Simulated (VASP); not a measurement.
# RbZn4As3 (P4/mmm) in VASP: single point with r2SCAN

Aim: the single point of RbZn4As3 with r2SCAN.

All numbers are computed with VASP 6.6.1; they aren't measurements. Logs are shortened: lines on timing, memory, paths and dates and some standing lists are left out, and cuts for length are marked.

## (1) The cell of the first run

Symmetry: P4/mmm, No. 123, tetragonal system. The conventional cell has a = 4.149 Å, b = 4.149 Å, c = 10.408 Å, α = 90.00°, β = 90.00°, γ = 90.00°. Within 4.8 Å of Rb (site symmetry 4/mmm) lie 8 As at 3.66 Å and 8 Zn at 4.12 Å and 4 Rb at 4.15 Å. Zn (site symmetry 2mm) has 4 As at 2.49 to 2.64 Å and 5 Zn at 2.93 to 3.28 Å within 3.3 Å. Within 3.3 Å of As (site symmetry 4mm) lie 4 Zn at 2.49 Å. As (site symmetry 4/mmm) has 8 Zn at 2.64 Å within 3.5 Å.

## (2) Single point, r2SCAN

POSCAR reads:

```
RbZn4As3
1.0
    4.1494194068      0.0000000000      0.0000000000
    0.0000000000      4.1494194068      0.0000000000
    0.0000000000      0.0000000000     10.4081912689
Rb Zn As
1 4 3
Direct
    0.0000000000      0.0000000000      0.5000000000
    0.0000000000      0.5000000000      0.1575205075
    0.5000000000      0.0000000000      0.1575205075
    0.0000000000      0.5000000000      0.8424794925
    0.5000000000      0.0000000000      0.8424794925
    0.5000000000      0.5000000000      0.2893529155
    0.5000000000      0.5000000000      0.7106470845
    0.0000000000      0.0000000000      0.0000000000
```

INCAR.step1 reads:

```
SYSTEM = RbZn4As3
ALGO = Normal
EDIFF = 1E-4
ENCUT = 520
GGA = PE
ISMEAR = -1
LASPH = .TRUE.
LCHARG = .FALSE.
LREAL = .FALSE.
LWAVE = .TRUE.
NBANDS = 46
NELM = 60
PREC = Accurate
SIGMA = 0.0318
```

INCAR.step2 reads:

```
SYSTEM = RbZn4As3
ALGO = Normal
EDIFF = 1E-6
ENCUT = 520
ISIF = 2
ISMEAR = -1
ISTART = 1
LASPH = .TRUE.
LCHARG = .FALSE.
LMIXTAU = .TRUE.
LREAL = .FALSE.
LWAVE = .FALSE.
METAGGA = R2SCAN
NBANDS = 46
NELM = 60
PREC = Accurate
SIGMA = 0.0318
```

KPOINTS reads:

```
k-points
0
G
  6 6 3
  0 0 0
```

Potentials or basis: VASP PAW PBE potentials, release 64 (Rb_sv, Zn, As).

Run with:

```sh
$ cat potpaw_PBE.64/Rb_sv/POTCAR potpaw_PBE.64/Zn/POTCAR potpaw_PBE.64/As/POTCAR > POTCAR
$ cp INCAR.step1 INCAR
$ mpirun -np 1 vasp_std > vasp.out
$ cp INCAR.step2 INCAR
$ mpirun -np 1 vasp_std > vasp.out
```

OUTCAR:

```text
SYSTEM = RbZn4As3
   EDIFF = 1E-6
   ENCUT = 520
   ISIF = 2
   ISMEAR = -1
   ISTART = 1
   LASPH = .TRUE.
   LREAL = .FALSE.
   METAGGA = R2SCAN
   NELM = 60
   PREC = Accurate

 ion  position               nearest neighbor table
   1  0.000  0.000  0.500-   6 3.66   7 3.66   6 3.66   7 3.66   6 3.66   7 3.66   6 3.66   7 3.66
                             4 4.12   5 4.12   3 4.12   5 4.12   2 4.12   3 4.12   2 4.12   4 4.12
   2  0.000  0.500  0.158-   6 2.49   6 2.49   8 2.64   8 2.64   3 2.93   3 2.93   3 2.93   3 2.93
                             1 4.12   1 4.12
   3  0.500  0.000  0.158-   6 2.49   6 2.49   8 2.64   8 2.64   2 2.93   2 2.93   2 2.93   2 2.93
                             1 4.12   1 4.12
   4  0.000  0.500  0.842-   7 2.49   7 2.49   8 2.64   8 2.64   5 2.93   5 2.93   5 2.93   5 2.93
                             1 4.12   1 4.12
   5  0.500  0.000  0.842-   7 2.49   7 2.49   8 2.64   8 2.64   4 2.93   4 2.93   4 2.93   4 2.93
                             1 4.12   1 4.12
   6  0.500  0.500  0.289-   2 2.49   3 2.49   3 2.49   2 2.49   1 3.66   1 3.66   1 3.66   1 3.66

   7  0.500  0.500  0.711-   4 2.49   5 2.49   5 2.49   4 2.49   1 3.66   1 3.66   1 3.66   1 3.66

   8  0.000  0.000  0.000-   2 2.64   3 2.64   4 2.64   5 2.64   2 2.64   4 2.64   3 2.64   5 2.64

  LATTYP: Found a simple tetragonal cell.
 ALAT       =     4.1494194068
 C/A-ratio  =     2.5083488191

  Lattice vectors:

 A1 = (   4.1494194068,   0.0000000000,   0.0000000000)
 A2 = (   0.0000000000,   4.1494194068,   0.0000000000)
 A3 = (   0.0000000000,   0.0000000000,  10.4081912689)

Analysis of symmetry for initial positions (statically):
=====================================================================
 Subroutine PRICEL returns:
 Original cell was already a primitive cell.

 Routine SETGRP: Setting up the symmetry group for a
 simple tetragonal supercell.

 Subroutine GETGRP returns: Found 16 space group operations
 (whereof 16 operations were pure point group operations)
 out of a pool of 16 trial point group operations.

The static configuration has the point symmetry D_4h.

Analysis of symmetry for dynamics (positions and initial velocities):
=====================================================================
 Subroutine PRICEL returns:
 Original cell was already a primitive cell.

 Routine SETGRP: Setting up the symmetry group for a
 simple tetragonal supercell.

 Subroutine GETGRP returns: Found 16 space group operations
 (whereof 16 operations were pure point group operations)
 out of a pool of 16 trial point group operations.

The dynamic configuration has the point symmetry D_4h.

 Subroutine INISYM returns: Found 16 space group operations
 (whereof 16 operations are pure point group operations),
 and found     1 'primitive' translations

----------------------------------------------------------------------------------------

                                     Primitive cell

  volume of cell :     179.2049

  direct lattice vectors                    reciprocal lattice vectors
     4.149419407  0.000000000  0.000000000     0.240997571  0.000000000  0.000000000
     0.000000000  4.149419407  0.000000000     0.000000000  0.240997571  0.000000000
     0.000000000  0.000000000 10.408191269     0.000000000  0.000000000  0.096078173

  length of vectors
     4.149419407  4.149419407 10.408191269     0.240997571  0.240997571  0.096078173

  position of ions in fractional coordinates (direct lattice)
     0.000000000  0.000000000  0.500000000
     0.000000000  0.500000000  0.157520508
     0.500000000  0.000000000  0.157520508
     0.000000000  0.500000000  0.842479492
     0.500000000  0.000000000  0.842479492
     0.500000000  0.500000000  0.289352915
     0.500000000  0.500000000  0.710647085
     0.000000000  0.000000000  0.000000000

  ion indices of the primitive-cell ions
   primitive index   ion index
                 1           1
                 2           2
                 3           3
                 4           4
                 5           5
                 6           6
                 7           7
                 8           8

----------------------------------------------------------------------------------------

 KPOINTS: k-points

Automatic generation of k-mesh.
 Grid dimensions read from file:
 generate k-points for:    6    6    3

 Generating k-lattice:

  Cartesian coordinates                     Fractional coordinates (reciprocal lattice)
     0.040166262  0.000000000  0.000000000     0.166666667  0.000000000  0.000000000
     0.000000000  0.040166262  0.000000000     0.000000000  0.166666667  0.000000000
     0.000000000  0.000000000  0.032026058     0.000000000  0.000000000  0.333333333

  Length of vectors
     0.040166262  0.040166262  0.032026058

  Shift w.r.t. Gamma in fractional coordinates (k-lattice)
     0.000000000  0.000000000  0.000000000

 Subroutine IBZKPT returns following result:
 ===========================================

 Found     20 irreducible k-points:

 Following reciprocal coordinates:
            Coordinates               Weight
  0.000000  0.000000  0.000000      1.000000
  0.166667  0.000000  0.000000      4.000000
  0.333333  0.000000  0.000000      4.000000
  0.500000  0.000000  0.000000      2.000000
  0.166667  0.166667  0.000000      4.000000
  0.333333  0.166667  0.000000      8.000000
[... 12 lines left out ...]
  0.500000  0.333333  0.333333      8.000000
  0.500000  0.500000  0.333333      2.000000
   k-points           NKPTS =     20   k-points in BZ     NKDIM =     20   number of bands    NBANDS=     46
   number of dos      NEDOS =    301   number of ions     NIONS =      8
   total plane-waves  NPLWV =  81920
   dimension x,y,z NGX =    32 NGY =   32 NGZ =   80
   dimension x,y,z NGXF=    64 NGYF=   64 NGZF=  160
   ions per type =               1   4   3
   NGX,Y,Z   is equivalent  to a cutoff of  12.82, 12.82, 12.78 a.u.
   NGXF,Y,Z  is equivalent  to a cutoff of  25.64, 25.64, 25.56 a.u.
 SYSTEM =  RbZn4As3
   PREC   = accura    normal or accurate (medium, high low for compatibility)
   ISTART =      1    job   : 0-new  1-cont  2-samecut
   ICHARG =      0    charge: 1-file 2-atom 10-const
   ISPIN  =      1    spin polarized calculation?
   LNONCOLLINEAR =      F non collinear calculations
   LSORBIT =      F    spin-orbit coupling
   LASPH  =      T    aspherical Exc in radial PAW
   ENCUT  =  520.0 eV  38.22 Ry    6.18 a.u.   7.72  7.72 19.35*2*pi/ulx,y,z
   NELM   =     60;   NELMIN=  2; NELMDL=  0     # of ELM steps
   EDIFF  = 0.1E-05   stopping-criterion for ELM
   LREAL  =      F    real-space projection
   EDIFFG = 0.1E-04   stopping-criterion for IOM
   NSW    =      0    number of steps for IOM
   IBRION =     -1    ionic relax: 0-MD 1-quasi-New 2-CG
   NFREE  =      0    steps in history (QN), initial steepest desc. (CG)
   ISIF   =      2    stress and relaxation
   ISYM   =      2    0-nonsym 1-usesym 2-fastsym
   POTIM  = 0.5000    time-step for ionic-motion
   TEBEG  =    0.0;   TEEND  =   0.0 temperature during run
   PSTRESS=    0.0 pullay stress
   NELECT =      72.0000    total number of electrons
   NUPDOWN=      -1.0000    fix difference up-down
   EMIN   =  10.00;   EMAX   =-10.00  energy-range for DOS
   EFERMI =   0.00;   METHOD = LEGACY
   ISMEAR =    -1;   SIGMA  =   0.03  broadening in eV -4-tet -1-fermi 0-gaus
   EFERMI_NEDOS =   21; number of points for ismear=-14 and -15
   IALGO  =     38    algorithm
   IMIX   =      4    mixing-type and parameters
     AMIX     =   0.40;   BMIX     =  1.00
     AMIX_MAG =   1.60;   BMIX_MAG =  1.00
  volume/ion in A,a.u.               =      22.40       151.17
  Fermi-wavevector in a.u.,A,eV,Ry     =   1.208006  2.282800 19.854683  1.459278
  Thomas-Fermi vector in A             =   2.343627
   LORBIT       =      0    0 simple, 1 ext, 2 COOP (PROOUT), +10 PAW based schemes
   METAGGA = R2SCAN    functional components
   LHFCALC =     F    Hartree Fock is set to
   AEXX    =    0.0000 exact exchange contribution
   IVDW    =     0    specifies the selected vdW correction
   LEPSILON=     F    determine dielectric tensor
   LRPA    =     F    only Hartree local field effects (RPA)
 non-spin polarized calculation
  energy-cutoff  :      520.00
  volume of cell :      179.20
 maximum number of plane-waves:      4868
 NGX is ok and might be reduce to    32
   NGX = 15   NGY = 15   NGZ = 39

 number of electron      71.9999903 magnetization

 Free energy of the ion-electron system (eV)
  ---------------------------------------------------
  ext. energy  EPLUGINS =         0.00000000
  ---------------------------------------------------
  free energy    TOTEN  =       -96.76003700 eV

  energy without entropy =      -96.75974572  energy(sigma->0) =      -96.75989136

 E-fermi :   2.7001     XC(G=0): -10.0753

 val. band max:        2.5508261736   @ k =   0.0000   0.0000   0.0000
 cond. band min:       2.8259440216   @ k =   0.0000   0.0000   0.0000
 fundamental gap:      0.2751178480
 Fermi energy:         2.7000796548

 k-point     1 :       0.0000    0.0000    0.0000
  band No.  band energies     occupation
      1     -25.8673      2.00000
      2     -10.3218      2.00000
      3      -9.8742      2.00000
      4      -9.3106      2.00000
      5      -9.3106      2.00000
      6      -8.8722      2.00000
[... 38 lines left out ...]
     45       7.8016      0.00000
     46       8.2300      0.00000

 k-point     2 :       0.1667    0.0000    0.0000
  band No.  band energies     occupation
      1     -25.8627      2.00000
      2     -10.1753      2.00000
      3      -9.7754      2.00000
      4      -9.4360      2.00000
      5      -9.3019      2.00000
      6      -8.8548      2.00000
[... 874 lines left out ...]
 k-point    20 :       0.5000    0.5000    0.3333
  band No.  band energies     occupation
      1     -25.8315      2.00000
      2      -9.5873      2.00000
      3      -9.5873      2.00000
      4      -9.3790      2.00000
      5      -9.0045      2.00000
      6      -8.4242      2.00000
[... 38 lines left out ...]
     45       9.6926      0.00000
     46       9.6926      0.00000

------------------------ aborting loop because EDIFF is reached ----------------------------------------

  FORCE on cell =-STRESS in cart. coord.  units (eV):
  Direction    XX          YY          ZZ          XY          YZ          ZX
  --------------------------------------------------------------------------------------
  -------------------------------------------------------------------------------------
  Total        0.1705473      0.1705473      0.1849714      0.0000000      0.0000000      0.0000000
  in kB        1.5247742      1.5247742      1.6537324      0.0000000      0.0000000      0.0000000
  external PRESSURE =       1.5677602 kB  Pullay stress =       0.0000000 kB

 VOLUME and BASIS-vectors are now :
 -----------------------------------------------------------------------------
  energy-cutoff  :      520.00
  volume of cell :      179.20
      direct lattice vectors                 reciprocal lattice vectors
     4.149419407  0.000000000  0.000000000     0.240997571  0.000000000  0.000000000
     0.000000000  4.149419407  0.000000000     0.000000000  0.240997571  0.000000000
     0.000000000  0.000000000 10.408191269     0.000000000  0.000000000  0.096078173

 POSITION                                       TOTAL-FORCE (eV/Angst)
 -----------------------------------------------------------------------------------
      0.00000      0.00000      5.20410        -0.000000     -0.000000      0.000000
      0.00000      2.07471      1.63950         0.000000     -0.000000     -0.006052
      2.07471      0.00000      1.63950        -0.000000     -0.000000     -0.006052
      0.00000      2.07471      8.76869        -0.000000     -0.000000      0.006052
      2.07471      0.00000      8.76869        -0.000000     -0.000000      0.006052
      2.07471      2.07471      3.01164        -0.000000      0.000000      0.024105
      2.07471      2.07471      7.39655         0.000000     -0.000000     -0.024105
      0.00000      0.00000      0.00000        -0.000000     -0.000000      0.000000
 -----------------------------------------------------------------------------------
    total drift:                                0.000000      0.000000      0.000000

  FREE ENERGIE OF THE ION-ELECTRON SYSTEM (eV)
  ---------------------------------------------------
  free  energy   TOTEN  =       -96.7600369965 eV

  energy  without entropy=      -96.7597457205  energy(sigma->0) =      -96.75989136
```

Wall time 6.6 min (1 thread of Intel Xeon Platinum 8259CL at 2.50GHz (Skylake/Cascade Lake), shared host); peak memory 0.39 GiB.

Results:

```yaml
Free_energy: -96.7600 eV
Pressure: 0.2 GPa
Largest_force: 0.024 eV/Å
Band_gap_on_the_k_mesh: 0.28 eV
```

Forces on the atoms (eV/Å):
```
Rb   0.000  0.000  0.000
Zn   0.000  0.000 -0.006
Zn   0.000  0.000 -0.006
Zn   0.000  0.000  0.006
Zn   0.000  0.000  0.006
As   0.000  0.000  0.024
As   0.000  0.000 -0.024
As   0.000  0.000  0.000
```

Levels at points of the mesh, in eV from the valence-band top:
```csv
k point,band 33,band 34,band 35,band 36,band 37,band 38,band 39,band 40
"(0.00, 0.00, 0.00)",-1.59,-0.14,0.00,0.00,0.28,1.31,1.65,1.79
"(0.50, 0.00, 0.00)",-1.32,-1.30,-0.89,-0.68,1.14,1.90,2.95,3.15
"(0.50, 0.50, 0.00)",-2.94,-2.87,-2.87,-1.90,0.94,1.53,1.53,2.52
```

Caveat: the PAW data sets were made with another functional, which shifts forces and pressure a little; an odd mesh through Γ misses points on the zone boundary, where band edges can lie.
